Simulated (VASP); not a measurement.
**ZrIn under changes of volume**

One of the cells (22.406 Å³/atom); the others are scaled copies at fixed shape and fractional positions:

```
In Zr
1.0
     3.16145    0.00000    0.00000
     0.00000    3.16145    0.00000
     0.00000    0.00000    4.48360
In Zr
1 1
Direct
  0.50000 0.50000 0.50000
  0.00000 0.00000 0.00000
```

The cell comes from a database or a generator and needn't be the stable form of this composition.

```yaml
Program: VASP 6.6.1
Functional: PBE
Potentials_or_basis: VASP PAW PBE potentials, release 64 (In_d, Zr_sv)
Cutoff: 520 eV
k_mesh: 9 × 9 × 6
Occupations: fermi-dirac, width 0.05 eV
Spin: no spin polarisation
```

```csv
volume (Å³/atom),energy over the lowest point (meV/atom),pressure (GPa)
20.649,36.00,7.9
21.088,17.83,5.3
21.528,6.26,3.1
22.406,0.00,-0.8
22.846,?,?
23.285,13.03,-4.0
```

Problem. What does the run at 22.846 Å³/atom give?

Solution. Energy over the lowest point 4.31 meV/atom; pressure -2.5 GPa.

Worked out: A Birch-Murnaghan fit of order 3 (a polynomial in V^(-2/3)) to the other rows has its minimum at 22.22 Å³/atom with B0 = V·E''(V) = 92 GPa and B' = 4.1 at fixed shape and positions, which overstates the stiffness. It gives 4.36 meV/atom at 22.846 Å³/atom, against the run's 4.31, and -dE/dV = -2.4 GPa, against -2.5.

Energies are extrapolated to zero smearing.

Cost: 6 timed runs behind this (PBE equation of state; inputs of 2 atoms) needed 48 to 69 s of wall time each (median 57 s), on one MPI rank of Intel Xeon Platinum 8375C (Ice Lake). Launch command: `mpirun -np 1 vasp_std > vasp.out`. The hosts were shared with other jobs.
